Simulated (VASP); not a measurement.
# TaRu (P4/mmm) in VASP: a series of runs

Runs on TaRu. Level: PBEsol. Tasks: single point.

Everything below comes from runs of VASP 6.6.1. Logs are shortened: lines on timing, memory, paths and dates and some standing lists are left out, and cuts for length are marked.

### 1 The cell of the first run

The structure is tetragonal, space group P4/mmm (No. 123). Conventional cell: a = 2.873 Å, b = 2.873 Å, c = 3.827 Å, α = 90.00°, β = 90.00°, γ = 90.00°. Ta (site symmetry 4/mmm) has 8 Ru at 2.79 Å and 6 Ta at 2.87 to 3.83 Å within 3.9 Å. Ru (site symmetry 4/mmm) has 8 Ta at 2.79 Å and 6 Ru at 2.87 to 3.83 Å within 3.9 Å.

### 2 Single point, PBEsol

Input file INCAR:

```
PREC = Accurate
ENCUT = 520
EDIFF = 1E-6
ISMEAR = 0
SIGMA = 0.15
LREAL = False
LASPH = True
NELM = 60
ALGO = Fast
ISIF = 2
LWAVE = False
LCHARG = False
GGA = PS
NBANDS = 20
```

Input file KPOINTS:

```
regular mesh
0
Gamma
  18 18 16
```

Input file POSCAR:

```
TaRu
1.0
    2.8729829962      0.0000000000      0.0000000000
    0.0000000000      2.8729829962      0.0000000000
    0.0000000000      0.0000000000      3.8270053223
Ta Ru
1 1
Direct
    0.5000000000      0.5000000000      0.5000000000
    0.0000000000      0.0000000000      0.0000000000
```

Potentials or basis: VASP PAW PBE potentials, release 64 (Ta_pv, Ru_pv).

Launch:

```bash
$ cat potpaw_PBE.64/Ta_pv/POTCAR potpaw_PBE.64/Ru_pv/POTCAR > POTCAR
$ mpirun -np 1 vasp_std > vasp.out
```

OUTCAR:

```text
PREC = Accurate
   ENCUT = 520
   EDIFF = 1E-6
   ISMEAR = 0
   LREAL = False
   LASPH = True
   NELM = 60
   ISIF = 2
   GGA = PS

 ion  position               nearest neighbor table
   1  0.500  0.500  0.500-   2 2.79   2 2.79   2 2.79   2 2.79   2 2.79   2 2.79   2 2.79   2 2.79

   2  0.000  0.000  0.000-   1 2.79   1 2.79   1 2.79   1 2.79   1 2.79   1 2.79   1 2.79   1 2.79

  LATTYP: Found a simple tetragonal cell.
 ALAT       =     2.8729829962
 C/A-ratio  =     1.3320668195

  Lattice vectors:

 A1 = (   2.8729829962,   0.0000000000,   0.0000000000)
 A2 = (   0.0000000000,   2.8729829962,   0.0000000000)
 A3 = (   0.0000000000,   0.0000000000,   3.8270053223)

Analysis of symmetry for initial positions (statically):
=====================================================================
 Subroutine PRICEL returns:
 Original cell was already a primitive cell.

 Routine SETGRP: Setting up the symmetry group for a
 simple tetragonal supercell.

 Subroutine GETGRP returns: Found 16 space group operations
 (whereof 16 operations were pure point group operations)
 out of a pool of 16 trial point group operations.

The static configuration has the point symmetry D_4h.

Analysis of symmetry for dynamics (positions and initial velocities):
=====================================================================
 Subroutine PRICEL returns:
 Original cell was already a primitive cell.

 Routine SETGRP: Setting up the symmetry group for a
 simple tetragonal supercell.

 Subroutine GETGRP returns: Found 16 space group operations
 (whereof 16 operations were pure point group operations)
 out of a pool of 16 trial point group operations.

The dynamic configuration has the point symmetry D_4h.

 Subroutine INISYM returns: Found 16 space group operations
 (whereof 16 operations are pure point group operations),
 and found     1 'primitive' translations

----------------------------------------------------------------------------------------

                                     Primitive cell

  volume of cell :      31.5882

  direct lattice vectors                    reciprocal lattice vectors
     2.872982996  0.000000000  0.000000000     0.348070281  0.000000000  0.000000000
     0.000000000  2.872982996  0.000000000     0.000000000  0.348070281  0.000000000
[... 81 lines left out ...]
   LSORBIT =      F    spin-orbit coupling
   LASPH  =      T    aspherical Exc in radial PAW
   ENCUT  =  520.0 eV  38.22 Ry    6.18 a.u.   5.34  5.34  7.12*2*pi/ulx,y,z
   NELM   =     60;   NELMIN=  2; NELMDL= -5     # of ELM steps
   EDIFF  = 0.1E-05   stopping-criterion for ELM
   LREAL  =      F    real-space projection
   EDIFFG = 0.1E-04   stopping-criterion for IOM
   NSW    =      0    number of steps for IOM
   IBRION =     -1    ionic relax: 0-MD 1-quasi-New 2-CG
   NFREE  =      0    steps in history (QN), initial steepest desc. (CG)
   ISIF   =      2    stress and relaxation
   ISYM   =      2    0-nonsym 1-usesym 2-fastsym
   POTIM  = 0.5000    time-step for ionic-motion
   TEBEG  =    0.0;   TEEND  =   0.0 temperature during run
   PSTRESS=    0.0 pullay stress
   NELECT =      25.0000    total number of electrons
   NUPDOWN=      -1.0000    fix difference up-down
   EMIN   =  10.00;   EMAX   =-10.00  energy-range for DOS
   EFERMI =   0.00;   METHOD = LEGACY
   ISMEAR =     0;   SIGMA  =   0.15  broadening in eV -4-tet -1-fermi 0-gaus
   EFERMI_NEDOS =   21; number of points for ismear=-14 and -15
   IALGO  =     68    algorithm
   IMIX   =      4    mixing-type and parameters
     AMIX     =   0.40;   BMIX     =  1.00
     AMIX_MAG =   1.60;   BMIX_MAG =  1.00
  volume/ion in A,a.u.               =      15.79       106.58
  Fermi-wavevector in a.u.,A,eV,Ry     =   1.514304  2.861620 31.199751  2.293117
  Thomas-Fermi vector in A             =   2.623980
   LORBIT       =      0    0 simple, 1 ext, 2 COOP (PROOUT), +10 PAW based schemes
   GGA     = PS    functional components
   LHFCALC =     F    Hartree Fock is set to
   AEXX    =    0.0000 exact exchange contribution
   IVDW    =     0    specifies the selected vdW correction
   LEPSILON=     F    determine dielectric tensor
   LRPA    =     F    only Hartree local field effects (RPA)
 non-spin polarized calculation
 RMM-DIIS sequential band-by-band and
 Gauss-broadening in eV      SIGMA  =   0.15
  energy-cutoff  :      520.00
  volume of cell :       31.59
 maximum number of plane-waves:       870
 NGX is ok and might be reduce to    24
   NGX = 11   NGY = 11   NGZ = 15

 number of electron      25.0000006 magnetization

 Free energy of the ion-electron system (eV)
  ---------------------------------------------------
  ext. energy  EPLUGINS =         0.00000000
  ---------------------------------------------------
  free energy    TOTEN  =       -23.04170846 eV

  energy without entropy =      -23.01365170  energy(sigma->0) =      -23.02768008

 E-fermi :   8.5541     XC(G=0): -13.3966

 val. band max:        8.5539032159   @ k =   0.4444   0.0556   0.3750
 cond. band min:       8.5576399529   @ k =   0.2778   0.0556   0.0000
 fundamental gap:      0.0037367370
 Fermi energy:         8.5541143849

 k-point     1 :       0.0000    0.0000    0.0000
  band No.  band energies     occupation
      1     -33.7613      2.00000
      2     -33.5507      2.00000
      3     -33.5507      2.00000
      4     -25.6473      2.00000
      5     -25.2882      2.00000
      6     -25.2882      2.00000
[... 541 lines left out ...]
     19      20.7583      0.00000
     20      21.9528      0.00000

 [... further k-points ...]

------------------------ aborting loop because EDIFF is reached ----------------------------------------

  FORCE on cell =-STRESS in cart. coord.  units (eV):
  Direction    XX          YY          ZZ          XY          YZ          ZX
  --------------------------------------------------------------------------------------
  -------------------------------------------------------------------------------------
  Total        0.0499641      0.0499641     -2.9082194      0.0000000      0.0000000     -0.0000000
  in kB        2.5342129      2.5342129   -147.5069786      0.0000000      0.0000000     -0.0000000
  external PRESSURE =     -47.4795176 kB  Pullay stress =       0.0000000 kB

 VOLUME and BASIS-vectors are now :
 -----------------------------------------------------------------------------
  energy-cutoff  :      520.00
  volume of cell :       31.59
      direct lattice vectors                 reciprocal lattice vectors
     2.872982996  0.000000000  0.000000000     0.348070281  0.000000000  0.000000000
     0.000000000  2.872982996  0.000000000     0.000000000  0.348070281  0.000000000
     0.000000000  0.000000000  3.827005322     0.000000000  0.000000000  0.261300917

 POSITION                                       TOTAL-FORCE (eV/Angst)
 -----------------------------------------------------------------------------------
      1.43649      1.43649      1.91350         0.000000      0.000000      0.000000
      0.00000      0.00000      0.00000         0.000000      0.000000      0.000000
 -----------------------------------------------------------------------------------
    total drift:                                0.000000      0.000000     -0.000000

  FREE ENERGIE OF THE ION-ELECTRON SYSTEM (eV)
  ---------------------------------------------------
  free  energy   TOTEN  =       -23.0417084627 eV

  energy  without entropy=      -23.0136517033  energy(sigma->0) =      -23.02768008
```

OSZICAR:

```text
N       E                     dE             d eps       ncg     rms          rms(c)
DAV:   1     0.225910859205E+03    0.22591E+03   -0.14138E+04 19808   0.129E+03
DAV:   2    -0.187221346088E+02   -0.24463E+03   -0.23931E+03 21688   0.396E+02
DAV:   3    -0.242848401312E+02   -0.55627E+01   -0.54984E+01 23196   0.614E+01
DAV:   4    -0.243279864504E+02   -0.43146E-01   -0.43097E-01 23304   0.541E+00
DAV:   5    -0.243287956839E+02   -0.80923E-03   -0.80894E-03 24388   0.639E-01    0.185E+01
RMM:   6    -0.233241440847E+02    0.10047E+01   -0.17423E+00 20425   0.104E+01    0.744E+00
RMM:   7    -0.234287384457E+02   -0.10459E+00   -0.76451E-01 21817   0.526E+00    0.582E+00
RMM:   8    -0.230464852669E+02    0.38225E+00   -0.46994E-01 20975   0.482E+00    0.936E-01
RMM:   9    -0.230416932292E+02    0.47920E-02   -0.23145E-02 22981   0.111E+00    0.175E-01
RMM:  10    -0.230416808354E+02    0.12394E-04   -0.27783E-03 24723   0.368E-01    0.996E-02
RMM:  11    -0.230416963962E+02   -0.15561E-04   -0.50870E-04 25169   0.154E-01    0.457E-02
RMM:  12    -0.230417064848E+02   -0.10089E-04   -0.14931E-04 26348   0.790E-02    0.283E-02
RMM:  13    -0.230417074879E+02   -0.10031E-05   -0.36565E-05 26919   0.393E-02    0.636E-03
RMM:  14    -0.230417084627E+02   -0.97475E-06   -0.85331E-06 21787   0.176E-02
   1 F= -.23041708E+02 E0= -.23027680E+02  d E =-.280568E-01
```

stdout:

```text
POSCAR found type information on POSCAR TaRu
 POSCAR found :  2 types and       2 ions
 scaLAPACK will be used
 -----------------------------------------------------------------------------
|                                                                             |
|                                                                             |
|     You enforced a specific xc type in the INCAR file but a different       |
|     I HOPE YOU KNOW WHAT YOU ARE DOING!                                     |
|                                                                             |
 -----------------------------------------------------------------------------

 LDA part: xc-table for (Slater+PW92), standard interpolation
 POSCAR, INCAR and KPOINTS ok, starting setup
 FFT: planning ... GRIDC
 FFT: planning ... GRID_SOFT
 FFT: planning ... GRID
 WAVECAR not read
 entering main loop
WARNING in EDDRMM: call to ZHEGV failed, returncode =   8  4     19
WARNING in EDDRMM: call to ZHEGV failed, returncode =   8  4     19
```

Wall time 2.2 min (1 thread of AMD EPYC 9R45 (Zen 5), shared host); peak memory 0.37 GiB.

Results:

```yaml
Free_energy: -23.0417 eV
Pressure: -4.7 GPa
Band_gap_on_the_k_mesh: zero (an odd number of electrons rules out a gap without spin polarisation)
```

Stress tensor (GPa, compression positive):
```
  0.25   0.00   0.00
  0.00   0.25   0.00
  0.00   0.00 -14.75
```

Levels at points of the mesh, in eV from the Fermi level:
| k point | band 9 | band 10 | band 11 | band 12 | band 13 | band 14 | band 15 | band 16 | band 17 | band 18 |
| --- | --- | --- | --- | --- | --- | --- | --- | --- | --- | --- |
| (0.00, 0.00, 0.00) | -4.69 | -1.54 | -1.54 | -0.39 | 0.27 | 2.09 | 4.31 | 5.25 | 5.25 | 5.33 |
| (0.50, 0.00, 0.00) | -2.72 | -2.58 | -1.29 | -1.27 | -0.99 | -0.31 | 1.64 | 3.39 | 3.45 | 7.87 |
| (0.50, 0.50, 0.00) | -4.53 | -4.53 | 1.74 | 2.49 | 3.10 | 3.10 | 4.87 | 4.91 | 4.91 | 7.13 |
| (0.00, 0.00, 0.50) | -3.48 | -2.35 | -0.84 | -0.65 | -0.65 | 0.52 | 1.45 | 2.43 | 2.43 | 4.82 |
| (0.50, 0.00, 0.50) | -1.89 | -1.77 | -1.61 | 0.06 | 0.99 | 1.12 | 2.09 | 4.19 | 5.16 | 5.22 |
| (0.50, 0.50, 0.50) | -2.68 | -2.68 | -1.66 | -1.66 | -0.34 | 1.74 | 2.97 | 7.15 | 9.39 | 10.09 |

Caveat: the stress differs along the axes, from -15 to 0 GPa; the PAW data sets were made with another functional, which shifts forces and pressure a little; spin-orbit coupling is left out, which moves the levels of the heavy elements.

### 3 Single point, PBEsol

Input file INCAR:

```
SYSTEM = TaRu
PREC = Accurate
ENCUT = 520
EDIFF = 1E-6
ISMEAR = 0
SIGMA = 0.15
LREAL = .FALSE.
LASPH = .TRUE.
NELM = 60
ALGO = Fast
ISIF = 2
LWAVE = .FALSE.
LCHARG = .TRUE.
GGA = PS
LELF = .TRUE.
LVHAR = .TRUE.
NBANDS = 20
```

Input file KPOINTS:

```
Automatic mesh
0
G
  18 18 16
  0 0 0
```

Input file POSCAR:

```
TaRu
1.0
    2.9575305717      0.0000000000      0.0000000000
    0.0000000000      2.9575305717      0.0000000000
    0.0000000000      0.0000000000      3.6113259804
Ta Ru
1 1
Direct
    0.5000000000      0.5000000000      0.5000000000
    0.0000000000      0.0000000000      0.0000000000
```

Potentials or basis: VASP PAW PBE potentials, release 64 (Ta_pv, Ru_pv).

Launch:

```bash
$ cat potpaw_PBE.64/Ta_pv/POTCAR potpaw_PBE.64/Ru_pv/POTCAR > POTCAR
$ mpirun -np 1 vasp_std > vasp.out
```

OUTCAR:

```text
SYSTEM = TaRu
   PREC = Accurate
   ENCUT = 520
   EDIFF = 1E-6
   ISMEAR = 0
   LREAL = .FALSE.
   LASPH = .TRUE.
   NELM = 60
   ISIF = 2
   GGA = PS

 ion  position               nearest neighbor table
   1  0.500  0.500  0.500-   2 2.76   2 2.76   2 2.76   2 2.76   2 2.76   2 2.76   2 2.76   2 2.76

   2  0.000  0.000  0.000-   1 2.76   1 2.76   1 2.76   1 2.76   1 2.76   1 2.76   1 2.76   1 2.76

  LATTYP: Found a simple tetragonal cell.
 ALAT       =     2.9575305717
 C/A-ratio  =     1.2210612512

  Lattice vectors:

 A1 = (   2.9575305717,   0.0000000000,   0.0000000000)
 A2 = (   0.0000000000,   2.9575305717,   0.0000000000)
 A3 = (   0.0000000000,   0.0000000000,   3.6113259804)

Analysis of symmetry for initial positions (statically):
=====================================================================
 Subroutine PRICEL returns:
 Original cell was already a primitive cell.

 Routine SETGRP: Setting up the symmetry group for a
 simple tetragonal supercell.

 Subroutine GETGRP returns: Found 16 space group operations
 (whereof 16 operations were pure point group operations)
 out of a pool of 16 trial point group operations.

The static configuration has the point symmetry D_4h.

Analysis of symmetry for dynamics (positions and initial velocities):
=====================================================================
 Subroutine PRICEL returns:
 Original cell was already a primitive cell.

 Routine SETGRP: Setting up the symmetry group for a
 simple tetragonal supercell.

 Subroutine GETGRP returns: Found 16 space group operations
 (whereof 16 operations were pure point group operations)
 out of a pool of 16 trial point group operations.

The dynamic configuration has the point symmetry D_4h.

 Subroutine INISYM returns: Found 16 space group operations
 (whereof 16 operations are pure point group operations),
 and found     1 'primitive' translations

----------------------------------------------------------------------------------------
[... 111 lines left out ...]
   IMIX   =      4    mixing-type and parameters
     AMIX     =   0.40;   BMIX     =  1.00
     AMIX_MAG =   1.60;   BMIX_MAG =  1.00
  volume/ion in A,a.u.               =      15.79       106.58
  Fermi-wavevector in a.u.,A,eV,Ry     =   1.514304  2.861620 31.199751  2.293117
  Thomas-Fermi vector in A             =   2.623980
   LORBIT       =      0    0 simple, 1 ext, 2 COOP (PROOUT), +10 PAW based schemes
   GGA     = PS    functional components
   LHFCALC =     F    Hartree Fock is set to
   AEXX    =    0.0000 exact exchange contribution
   IVDW    =     0    specifies the selected vdW correction
   LEPSILON=     F    determine dielectric tensor
   LRPA    =     F    only Hartree local field effects (RPA)
 non-spin polarized calculation
 RMM-DIIS sequential band-by-band and
 Gauss-broadening in eV      SIGMA  =   0.15
  energy-cutoff  :      520.00
  volume of cell :       31.59
 maximum number of plane-waves:       869
 NGX is ok and might be reduce to    24
   NGX = 11   NGY = 11   NGZ = 13

 number of electron      25.0000001 magnetization

 Free energy of the ion-electron system (eV)
  ---------------------------------------------------
  ext. energy  EPLUGINS =         0.00000000
  ---------------------------------------------------
  free energy    TOTEN  =       -23.21972436 eV

  energy without entropy =      -23.19426004  energy(sigma->0) =      -23.20699220

 E-fermi :   8.8105     XC(G=0): -13.3995

 val. band max:        8.8093697331   @ k =   0.2778   0.0556   0.0625
 cond. band min:       8.8113872649   @ k =   0.1111   0.1111   0.3750
 fundamental gap:      0.0020175318
 Fermi energy:         8.8104692680

 k-point     1 :       0.0000    0.0000    0.0000
  band No.  band energies     occupation
      1     -33.7311      2.00000
      2     -33.5523      2.00000
      3     -33.5523      2.00000
      4     -25.6701      2.00000
      5     -25.4365      2.00000
      6     -25.4365      2.00000
[... 541 lines left out ...]
     19      21.5099      0.00000
     20      22.4298      0.00000

 [... further k-points ...]

------------------------ aborting loop because EDIFF is reached ----------------------------------------

  FORCE on cell =-STRESS in cart. coord.  units (eV):
  Direction    XX          YY          ZZ          XY          YZ          ZX
  --------------------------------------------------------------------------------------
  -------------------------------------------------------------------------------------
  Total       -0.0110409     -0.0110409     -2.7521288      0.0000000      0.0000000     -0.0000000
  in kB       -0.5600016     -0.5600016   -139.5899527      0.0000000      0.0000000     -0.0000000
  external PRESSURE =     -46.9033187 kB  Pullay stress =       0.0000000 kB

 VOLUME and BASIS-vectors are now :
 -----------------------------------------------------------------------------
  energy-cutoff  :      520.00
  volume of cell :       31.59
      direct lattice vectors                 reciprocal lattice vectors
     2.957530572  0.000000000  0.000000000     0.338119920  0.000000000  0.000000000
     0.000000000  2.957530572  0.000000000     0.000000000  0.338119920  0.000000000
     0.000000000  0.000000000  3.611325980     0.000000000  0.000000000  0.276906600

 POSITION                                       TOTAL-FORCE (eV/Angst)
 -----------------------------------------------------------------------------------
      1.47877      1.47877      1.80566         0.000000      0.000000      0.000000
      0.00000      0.00000      0.00000         0.000000      0.000000      0.000000
 -----------------------------------------------------------------------------------
    total drift:                                0.000000      0.000000     -0.000000

  FREE ENERGIE OF THE ION-ELECTRON SYSTEM (eV)
  ---------------------------------------------------
  free  energy   TOTEN  =       -23.2197243583 eV

  energy  without entropy=      -23.1942600405  energy(sigma->0) =      -23.20699220
```

OSZICAR:

```text
N       E                     dE             d eps       ncg     rms          rms(c)
DAV:   1     0.227565848462E+03    0.22757E+03   -0.14156E+04 19816   0.129E+03
DAV:   2    -0.188741747679E+02   -0.24644E+03   -0.24114E+03 21436   0.397E+02
DAV:   3    -0.244897505292E+02   -0.56156E+01   -0.55585E+01 23292   0.615E+01
DAV:   4    -0.245324479303E+02   -0.42697E-01   -0.42631E-01 23348   0.540E+00
DAV:   5    -0.245332177151E+02   -0.76978E-03   -0.76951E-03 24252   0.627E-01    0.185E+01
RMM:   6    -0.234706716332E+02    0.10625E+01   -0.15192E+00 20618   0.974E+00    0.748E+00
RMM:   7    -0.234030949126E+02    0.67577E-01   -0.70755E-01 21863   0.494E+00    0.376E+00
RMM:   8    -0.232241906280E+02    0.17890E+00   -0.26083E-01 21299   0.361E+00    0.768E-01
RMM:   9    -0.232198864266E+02    0.43042E-02   -0.14115E-02 23333   0.921E-01    0.244E-01
RMM:  10    -0.232196877221E+02    0.19870E-03   -0.21024E-03 24814   0.319E-01    0.780E-02
RMM:  11    -0.232197181230E+02   -0.30401E-04   -0.38568E-04 26307   0.135E-01    0.403E-02
RMM:  12    -0.232197250981E+02   -0.69751E-05   -0.77804E-05 27552   0.444E-02    0.119E-02
RMM:  13    -0.232197238942E+02    0.12039E-05   -0.13894E-05 24490   0.234E-02    0.408E-03
RMM:  14    -0.232197243583E+02   -0.46408E-06   -0.34703E-06 19847   0.109E-02
   1 F= -.23219724E+02 E0= -.23206992E+02  d E =-.254643E-01
```

Run time: 2.8 min. Hardware: 1 thread of AMD EPYC 9R45 (Zen 5), shared host; peak memory 0.37 GiB.

What came out:

```
Free energy            : -23.2197 eV
Pressure               : -4.7 GPa
Band gap on the k mesh : zero (an odd number of electrons rules out a gap without spin polarisation)
```

Caveat: the stress differs along the axes, from -14 to -0 GPa; the PAW data sets were made with another functional, which shifts forces and pressure a little; spin-orbit coupling is left out, which moves the levels of the heavy elements.

(Part 1 of 2 ends here.)
